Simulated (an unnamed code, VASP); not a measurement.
**Cross-check of Mg between VASP and the unnamed code**

Aim: how closely do two programs agree when they are given the same cell, functional and k mesh? The cell is taken from a series of runs on this material, whose earlier steps may have relaxed, scaled, displaced or heated it; both programs get it as it stands.

Calculated with the unnamed code; plane waves, with VASP 6.6.1 beside it; PBEsol.

## 1. Starting point

The structure is hexagonal, space group P6_3/mmc (No. 194). The conventional cell has a = 3.190 Å, b = 3.190 Å, c = 5.106 Å, α = 90.00°, β = 90.00°, γ = 120.00°. Mg has 12 Mg at 3.15 to 3.19 Å nearest.

## 2. The unnamed code: zone-centre phonons, PBEsol

The unnamed code runs on its default PAW (the set named soft_2) files.

Second derivatives magnify differences that forces hide, and they need a tight electronic threshold.

input.yaml

```yaml
crystal:
  lattice:
    - [3.1900547496, 0.0, 0.0]
    - [-1.5950273748, 2.7626684526, 0.0]
    - [0.0, 0.0, 5.1064226482]
  atoms:
    - { symbol: Mg, position: [0.6666666667, 0.3333333333, 0.25] }
    - { symbol: Mg, position: [0.3333333333, 0.6666666667, 0.75] }
kpoints:
  mp_grid: { grid: [15, 15, 8] }
hamiltonian:
  xc: pbesol
scf:
  occupations: { method: methfessel_paxton, width: 0.15 }
output:
  eigenvalues: true
phonons:
  method: dfpt
```

The run is started by

```
> dft run input.yaml --threads 4 --pin off --max-ram 7168MiB --backend cpu --events-out ev --progress --plain --runs-dir out
```

Numbers of over 12 decimals in the logs are rounded to 6 here.

The program printed:

```text
zone centre: on kpoints.mp_grid the ground state, and the responses unless they are solved on pairs of k-points, stand on 320 of the mesh's 1800 k-points, reduced under 4 symmetry operations, with k and −k counted as one. Each operation leaves every solved displacement unchanged or reverses it
Engine: dft, aarch64-unknown-linux-gnu
Pseudopotentials: kind: paw
Pseudopotential: Mg, paw, valence charge 10, recommended cutoff 420 eV (normal), Mg.paw
Functional definition: PBEsol
  exchange = pbesol_x
  correlation = pbesol_c
Crystal: 2 atoms, lattice volume = 45.003 Å³
Basis set: ecut = 420 eV, 881 PW (Γ), exchange–correlation on 48×48×72 points (8 copies of the dense FFT grid, shifted against one another)
Bands: 14, of which v1, the nominal top of the filled ones, is band 10 counted from 1 (9 counted from 0)
Symmetry: 24 space group operations
k-points: 320 of 1800 (irreducible under 4 space group operations, time reversal used)
Non-local potential: Mg, projectors of the file, l = 0: 3, l = 1: 2, l = 2: 1
PAW form: soft (Blöchl's): semilocal exchange-correlation on the pseudo side does not see the compensation charge
PAW frozen core: Mg, regenerated for the run's functional, and the local potential with it (the file was generated under x = pbe(κ = 0.804, μ = 0.219515), c = pbe(β = 0.066725))
PAW one-centre angular grid: Mg, 110 points (default); XC on 64 Gauss nodes
Initial density: superposition of atomic densities (neutral atoms: chi_scale 0, normalization atom), corrected by the library's trained network
Initial wavefunctions: pseudopotential atomic-orbital guess
Functional: x = pbesol(κ = 0.804, μ = 0.123457), c = pbesol(β = 0.046)
SCF iter   1: F=—  HF=-3824.103530 eV  |F-HF|=—  |Δ(HF+E_count)|=         —  Δρ=2.07e-3  dr2=1.05e-3  ethr=1.77e-3  ⟨swp⟩=5.0  Hψ=21961  notcnv=0
preconditioner: auto → none  [metal: Δε(μ)=0.033 eV  Ē_g=6.988 eV  σ=0.150 eV  W_gap=0.19  n_scr=8 (ndim 8)  ℏωp=11.1 eV  f_vac=0.000  D(μ)=0.99/eV (n_scr^D=2)  sad-step TF]
SCF iter   2: F=—  HF=-3824.102268 eV  |F-HF|=—  |Δ(HF+E_count)|=   1.26e-3  S|Δr|=    0.00e0  Δρ=9.68e-4  dr2=3.20e-4  ethr=5.24e-6  ⟨swp⟩=2.9  Hψ=10402  notcnv=0
SCF iter   3: F=—  HF=-3824.102156 eV  |F-HF|=—  |Δ(HF+E_count)|=   1.11e-4  S|Δr|=    0.00e0  Δρ=1.56e-4  dr2=1.07e-5  ethr=1.60e-6  ⟨swp⟩=2.5  Hψ=8335  notcnv=0
SCF iter   4: F=—  HF=-3824.102155 eV  |F-HF|=—  |Δ(HF+E_count)|=   9.45e-7  S|Δr|=    0.00e0  Δρ=3.99e-5  dr2=3.34e-7  ethr=5.37e-8  ⟨swp⟩=2.1  Hψ=7259  notcnv=0
SCF iter   5: F=—  HF=-3824.102155 eV  |F-HF|=—  |Δ(HF+E_count)|=   1.87e-7  S|Δr|=    0.00e0  Δρ=8.28e-6  dr2=1.49e-8  ethr=1.67e-9  ⟨swp⟩=2.0  Hψ=7508  notcnv=0
SCF iter   6: F=—  HF=-3824.102155 eV  |F-HF|=—  |Δ(HF+E_count)|=   1.09e-8  S|Δr|=    0.00e0  Δρ=3.57e-7  dr2=2.08e-11  ethr=7.45e-11  ⟨swp⟩=2.0  Hψ=7580  notcnv=0
SCF iter   7: F=-3824.102155 eV  HF=-3824.102155 eV  |F-HF|=9.09e-13  |Δ(HF+E_count)|=  3.64e-12  S|Δr|=    0.00e0  Δρ=6.64e-8  dr2=8.74e-13  ethr=1.00e-12  ⟨swp⟩=5.1  Hψ=16252  notcnv=0
SCF 1 converged in 7 iterations: F = -3824.102155 eV  dr2 = 8.74e-13
  greatest PAW one-centre occupation: 1.000 electrons in one spin orbital (limit 2), on the Mg atom at site 1 (counted from 0), in its partial waves of l = 0
DFPT response loops at Γ: preconditioner auto → Kerker (q_TF=auto, 2.383 Å⁻¹) (partly filled bands, converged f_vac=0.000); β = 1.00, the filter's whole step (`scf.mixing.beta` (0.50) is not read by the response loops under this deck's `scf.mixing.preconditioner`; to damp them name `kerker` or `kerker_dos`, under which they read `scf.mixing.beta`, and type it under 1.00, their step now; both keys bind the ground state too); Broyden in place of MSR1
SCF converged after 7 iterations
Stability not checked: this state was not tested for a lower state beside it, because cold or Methfessel-Paxton smearing, or corrected tetrahedra, fill the levels in a way that the test cannot read (fill_not_monotonic; see scf.lower_state_search)
Free energy (F): -3824.102155 eV
Harris-Foulkes:  -3824.102155 eV  (|F-HF|=9.09e-13)
Internal energy: -3824.101148 eV  (E = F + TS)
E sigma→0 (E₀):  -3824.101903 eV
Entropy (-TS):   -0.001007 eV (-0.504 meV/atom)
Fermi energy:    5.768857 eV
--- Per-component energies (eV) ---
  E_band       = -708.877854
  E_kinetic    = 149.957324
  E_local      = -3225.195316  (includes V_loc(G=0)·N_el)
  E_nonlocal   = 192.705834
  E_hartree    = 1150.203982
  E_xc         = -56.367592
  E_vxc        = -73.082263  (∫ρ·V_xc dr)
  E_paw        = -562.502961  (= ΣΔE_a)
  E_vpaw       = -53.671353  (= ΣTr[D̂ρ^β])
  E_aug_tail   = -0.000005  (compensation charges beyond the density's cutoff)
  E_ewald      = -1473.020137
  E_core_change = 0.117725  (= ΣΔE_core)
  E_smearing   = -0.001007  (= −TS)
  E_closure    = -0.000000  (closes the sum)
  Σ components = -3824.102155   (vs F -3824.102155, Δ=0.00e0)
--- Band table (eV; the first three rows and the last of 320) ---
  k-point 0: bands = [... 6 lower, -36.7747, -36.7747, -1.2438, 4.1344, 4.6643, 16.6726, 16.6726, 16.7890]
  k-point 1: bands = [... 6 lower, -36.7750, -36.7750, -1.1531, 3.0803, 5.8737, 16.7441, 16.7441, 16.8497]
  k-point 2: bands = [... 6 lower, -36.7756, -36.7756, -0.8816, 1.9591, 7.4607, 15.1447, 16.9505, 16.9505]
  k-point 319: bands = [... 6 lower, -36.7820, -36.7820, 3.3360, 3.3360, 8.2277, 8.2277, 9.7072, 9.7072]
--- Phonons (Γ-DFPT): 2 representative perturbations + reference, on 320 of 1800 k-points (Σ response iterations 6) ---
  k mesh reduced under 4 symmetry operations, with k and −k counted as one. Each operation leaves every solved displacement unchanged or reverses it
  ASR residual: 6.494e-5 → 0.000e0 eV/Å²; symmetrization residual: 6.914e-13 eV/Å²
  ASR residual per site (eV/Å²): 6.49e-5 6.49e-5
  Γ frequencies (cm⁻¹): 0.00 0.00 0.00 130.62 130.62 256.51
  non-analytic LO–TO correction: not included (Born effective charges unavailable; polar crystals: no LO–TO splitting at Γ)
```

Wall time 8.2 s (4 threads of Arm Neoverse V2, shared host).

Reading the cycles: dr2 is the Hartree energy of the density residual (eV), the measure of convergence; HF is the Harris–Foulkes estimate of the energy, which meets the free energy F at convergence.

## 3. VASP: zone-centre phonons, PBEsol

The same cell, functional, mesh and smearing now go to VASP, with its own data sets.

Lines of VASP's logs that name or quote its potential files are left out.

INCAR

```
SYSTEM = Mg
PREC = Accurate
ENCUT = 600
EDIFF = 1E-08
NELM = 120
ISMEAR = 1
SIGMA = 0.15
LREAL = .FALSE.
ALGO = Normal
GGA = PS
NBANDS = 8
LORBIT = 11
LWAVE = .FALSE.
LCHARG = .FALSE.
ISIF = 2
IBRION = 8
LASPH = .TRUE.
GGA_COMPAT = .FALSE.
KPAR = 2
```

POSCAR

```
Mg
1.0
    3.1900547496      0.0000000000      0.0000000000
   -1.5950273748      2.7626684526      0.0000000000
    0.0000000000      0.0000000000      5.1064226482
Mg
2
Direct
    0.6666666666      0.3333333332      0.2500000000
    0.3333333332      0.6666666666      0.7500000000
```

KPOINTS

```
Automatic mesh
0
Gamma
15 15 8
0 0 0
```

Potentials, in the order of the species: Mg (PBE family, release 64).

The run is started by

```
> mpirun -np 2 vasp_std
```

The program printed:

```text
[banner, memory and clock lines left out]
running    2 mpi-ranks, on    1 nodes
 distrk:  each k-point on    1 cores,    2 groups
 distr:  one band on    1 cores,    1 groups

 POSCAR found type information on POSCAR Mg
 POSCAR found :  1 types and       2 ions
|                                                                             |
|               ----> ADVICE to this user running VASP <----                  |
|                                                                             |
|     You enforced a specific xc type in the INCAR file but a different       |
|     [... a line on the potential file left out ...]
|     I HOPE YOU KNOW WHAT YOU ARE DOING!                                     |
|                                                                             |

 LDA part: xc-table for (Slater+PW92), standard interpolation
 POSCAR, INCAR and KPOINTS ok, starting setup
 FFT: planning ... GRIDC
 FFT: planning ... GRID_SOFT
 FFT: planning ... GRID
 WAVECAR not read
 entering main loop
       N       E                     dE             d eps       ncg     rms          rms(c)
DAV:   1    -0.779463662842E+00   -0.77946E+00   -0.14195E+03  2160   0.395E+02
DAV:   2    -0.345364758369E+01   -0.26742E+01   -0.26351E+01  2992   0.232E+01
DAV:   3    -0.346792674807E+01   -0.14279E-01   -0.14240E-01  2992   0.221E+00
DAV:   4    -0.346795889246E+01   -0.32144E-04   -0.32144E-04  3056   0.851E-02
DAV:   5    -0.346795895361E+01   -0.61157E-07   -0.60804E-07  2992   0.297E-03    0.966E-01
DAV:   6    -0.345739631318E+01    0.10563E-01   -0.56265E-04  2632   0.178E-01    0.615E-01
DAV:   7    -0.344784156393E+01    0.95547E-02   -0.23522E-03  2304   0.325E-01    0.314E-02
DAV:   8    -0.344784640809E+01   -0.48442E-05   -0.16649E-05  3384   0.292E-02    0.641E-03
DAV:   9    -0.344784611116E+01    0.29693E-06   -0.92526E-07  2480   0.459E-03    0.582E-04
DAV:  10    -0.344784597797E+01    0.13320E-06   -0.37470E-09  3280   0.373E-04    0.134E-04
DAV:  11    -0.344784597043E+01    0.75364E-08   -0.20881E-10  1600   0.123E-04
   1 F= -.34478460E+01 E0= -.34475148E+01  d E =-.993639E-03
 Linear response reoptimize wavefunctions to high precision
DAV:   1    -0.344784596911E+01    0.13236E-08   -0.37299E-12  1944   0.115E-05
DAV:   2    -0.344784596911E+01   -0.56843E-13   -0.36956E-13  1392   0.272E-06
 Linear response DOF=           2
 Linear response progress:
  Degree of freedom:   1/  2
       N       E                     dE             d eps       ncg     rms          rms(c)
RMM:   1    -0.129445278425E-02   -0.12945E-02   -0.91376E-04 16650   0.180E-01
RMM:   2    -0.130158175718E-02   -0.71290E-05   -0.70829E-06 13986   0.154E-02    0.214E-02
RMM:   3    -0.128784908797E-02    0.13733E-04   -0.42433E-07 14467   0.645E-03    0.136E-02
RMM:   4    -0.128911545006E-02   -0.12664E-05   -0.10872E-06 14014   0.104E-02    0.743E-04
RMM:   5    -0.128966759708E-02   -0.55215E-06   -0.10547E-08 14819   0.501E-04    0.100E-04
RMM:   6    -0.128973111074E-02   -0.63514E-07   -0.19619E-10 14753   0.811E-05    0.182E-05
RMM:   7    -0.128978372373E-02   -0.52613E-07    0.31192E-11 15479   0.170E-05    0.112E-06
RMM:   8    -0.128978544547E-02   -0.17217E-08   -0.18906E-10 14653   0.212E-06    0.382E-07
 first order change of Fermi-energy   0.27885E-06
 force on displaced ion       1 direction 1 :  -0.768  -0.000   0.000
 Linear response progress:
  Degree of freedom:   2/  2
       N       E                     dE             d eps       ncg     rms          rms(c)
RMM:   1    -0.886815154166E-02   -0.88682E-02   -0.32138E-02  6896   0.292E-01
RMM:   2    -0.393948362076E-02    0.49287E-02    0.14009E-05  4742   0.406E-02    0.296E-02
RMM:   3    -0.392744119101E-02    0.12042E-04    0.19923E-05  4770   0.135E-02    0.136E-02
RMM:   4    -0.396151649271E-02   -0.34075E-04   -0.17605E-05  4821   0.754E-03    0.521E-03
RMM:   5    -0.395989817130E-02    0.16183E-05   -0.12083E-06  4824   0.406E-03    0.274E-04
RMM:   6    -0.396025966923E-02   -0.36150E-06   -0.22383E-07  4969   0.253E-04    0.153E-04
RMM:   7    -0.396048268967E-02   -0.22302E-06    0.51281E-08  5030   0.103E-04    0.525E-06
RMM:   8    -0.396051066667E-02   -0.27977E-07    0.58689E-08  5171   0.109E-05    0.200E-06
RMM:   9    -0.396050727122E-02    0.33955E-08    0.33620E-08  4871   0.241E-06    0.646E-07
 first order change of Fermi-energy  -0.28601E-05
 force on displaced ion       1 direction 3 :  -0.000  -0.000  -2.957
 Linear response finished
```

Hardware: 2 MPI ranks of Intel Xeon Platinum 8375C at 2.90GHz (Ice Lake), shared host.

Parts of OUTCAR (step 3):

```text
ion  position               nearest neighbor table
   1  0.667  0.333  0.250-   2 3.15   2 3.15   2 3.15   2 3.15   2 3.15   2 3.15
   2  0.333  0.667  0.750-   1 3.15   1 3.15   1 3.15   1 3.15   1 3.15   1 3.15

  LATTYP: Found a hexagonal cell.
 ALAT       =     3.1900547496
 C/A-ratio  =     1.6007319777

 Subroutine GETGRP returns: Found 24 space group operations
 (whereof 12 operations were pure point group operations)

The static configuration has the point symmetry D_3d.
 The point group associated with its full space group is D_6h.

 Found    135 irreducible k-points:

   k-points           NKPTS =    135   k-points in BZ     NKDIM =    135   number of bands    NBANDS=      8

   dimension x,y,z NGX =    28 NGY =   28 NGZ =   42
   dimension x,y,z NGXF=    56 NGYF=   56 NGZF=   84

   ENCUT  =  600.0 eV  44.10 Ry    6.64 a.u.   6.37  6.37 10.20*2*pi/ulx,y,z

   NELECT =       4.0000    total number of electrons

 k-points in reciprocal lattice and weights: Automatic mesh
   0.00000000  0.00000000  0.00000000       0.001
   0.06666667  0.00000000  0.00000000       0.003
   0.13333333 -0.00000000  0.00000000       0.003
   0.20000000 -0.00000000  0.00000000       0.003
   0.26666667 -0.00000000  0.00000000       0.003
   0.33333333  0.00000000  0.00000000       0.003
   0.40000000  0.00000000  0.00000000       0.003
   0.46666667  0.00000000  0.00000000       0.003
   0.06666667  0.06666667  0.00000000       0.003
[...]
0.33333333  0.26666667  0.50000000       0.007
   0.33333333  0.33333333  0.50000000       0.001

 average (electrostatic) potential at core
       1 -38.7951       2 -38.7951

  Total       -0.0162643     -0.0162643     -0.0163292      0.0000000     -0.0000000      0.0000000
  in kB       -0.5790329     -0.5790329     -0.5813408      0.0000000     -0.0000000      0.0000000
  external PRESSURE =      -0.5798022 kB  Pullay stress =       0.0000000 kB

  energy-cutoff  :      600.00
  volume of cell :       45.00
      direct lattice vectors                 reciprocal lattice vectors
     3.190054750  0.000000000  0.000000000     0.313474244  0.180984439  0.000000000
    -1.595027375  2.762668453  0.000000000     0.000000000  0.361968878  0.000000000
     0.000000000  0.000000000  5.106422648     0.000000000  0.000000000  0.195831812

 POSITION                                       TOTAL-FORCE (eV/Angst)
 -----------------------------------------------------------------------------------
      1.59503      0.92089      1.27661        -0.000000      0.000000      0.000000
     -0.00000      1.84178      3.82982         0.000000     -0.000000     -0.000000
 -----------------------------------------------------------------------------------
    total drift:                               -0.000000     -0.000000     -0.000000

 Eigenvectors and eigenvalues of the dynamical matrix
 ----------------------------------------------------

   1 f  =    7.711926 THz    48.455458 2PiTHz  257.242149 cm-1    31.893947 meV
             X         Y         Z           dx          dy          dz
      1.595027  0.920889  1.276606     0.000000    0.000000   -0.707107
     -0.000000  1.841779  3.829817     0.000000    0.000000    0.707107

   2 f  =    3.930142 THz    24.693810 2PiTHz  131.095423 cm-1    16.253754 meV
             X         Y         Z           dx          dy          dz
      1.595027  0.920889  1.276606     0.707107   -0.000000    0.000000
     -0.000000  1.841779  3.829817    -0.707107    0.000000    0.000000

   3 f  =    3.930142 THz    24.693810 2PiTHz  131.095423 cm-1    16.253754 meV
             X         Y         Z           dx          dy          dz
      1.595027  0.920889  1.276606    -0.000000   -0.707107    0.000000
     -0.000000  1.841779  3.829817     0.000000    0.707107    0.000000

   4 f  =    0.000000 THz     0.000000 2PiTHz    0.000000 cm-1     0.000000 meV
             X         Y         Z           dx          dy          dz
      1.595027  0.920889  1.276606     0.707107   -0.000000    0.000000
     -0.000000  1.841779  3.829817     0.707107    0.000000    0.000000

   5 f  =    0.000000 THz     0.000000 2PiTHz    0.000000 cm-1     0.000000 meV
             X         Y         Z           dx          dy          dz
      1.595027  0.920889  1.276606     0.000000    0.707107    0.000000
     -0.000000  1.841779  3.829817     0.000000    0.707107    0.000000

   6 f  =    0.000000 THz     0.000000 2PiTHz    0.000000 cm-1     0.000000 meV
             X         Y         Z           dx          dy          dz
      1.595027  0.920889  1.276606     0.000000    0.000000    0.707107
     -0.000000  1.841779  3.829817     0.000000    0.000000    0.707107

 ELASTIC MODULI CONTR FROM IONIC RELAXATION (kBar)
 Direction    XX          YY          ZZ          XY          YZ          ZX
 --------------------------------------------------------------------------------
 XX         -34.4821     34.4821      0.0000     -0.0000     -0.0000      0.0000
 YY          34.4821    -34.4821     -0.0000      0.0000      0.0000      0.0000
 ZZ           0.0000     -0.0000     -0.0000      0.0000      0.0000      0.0000
 XY          -0.0000      0.0000      0.0000    -34.4821     -0.0000      0.0000
 YZ          -0.0000      0.0000      0.0000     -0.0000     -0.0000      0.0000
 ZX           0.0000      0.0000      0.0000      0.0000      0.0000      0.0000
 --------------------------------------------------------------------------------
```

## 4. Comparison

Known differences besides the potentials themselves: the data sets hold 20 valence electrons in the unnamed code (on its default PAW (the set named soft_2) files) and 4 in VASP; the cutoff is 420 eV in the unnamed code and 600 eV in VASP; the unnamed code makes its cores anew for this functional, VASP keeps those of its PBE data sets. Total energies have different zeros and are not compared.

Compared:

| quantity | unnamed code | VASP | difference |
| --- | --- | --- | --- |
| optical mode 1 to 2 (cm⁻¹) | 130.6 | 131.1 | -0.36 % |
| optical mode 3 (cm⁻¹) | 256.5 | 257.2 | -0.28 % |

Modes are paired by rising frequency, not by their patterns, so a pair may set unlike modes beside each other; they are those without the splitting of longitudinal modes.

## 5. Results

```json
{
  "r.m.s. difference of the optical zone-centre modes, each program's sorted by frequency (zone-centre phonons, PBEsol)": "0.57 cm⁻¹"
}
```

**Reading.** The r.m.s. difference of the optical zone-centre modes, each program's sorted by frequency is 0.57 cm⁻¹ (zone-centre phonons, PBEsol). The data sets hold unlike numbers of valence electrons (20 in the unnamed code and 4 in VASP), so part of the differences may come from the potentials. Such differences can come from data sets, numerical settings and the points named under the comparisons, not from the functional's error against experiment.

[Lines on the potential files, build, host, timing and source positions are cut from VASP's logs without a mark.]

[Logs are printed without paths, hosts, clocks, repeated set-up lines and the standing remarks that a program may print on its own settings, such as how far it seeks lower states.]

[Hosts, paths, dates, database ids (printed as entryN), source tags and the programs' standing remarks are cut or masked in the printed files.]

[VASP runs that did not converge can be left out without a line of their own.]
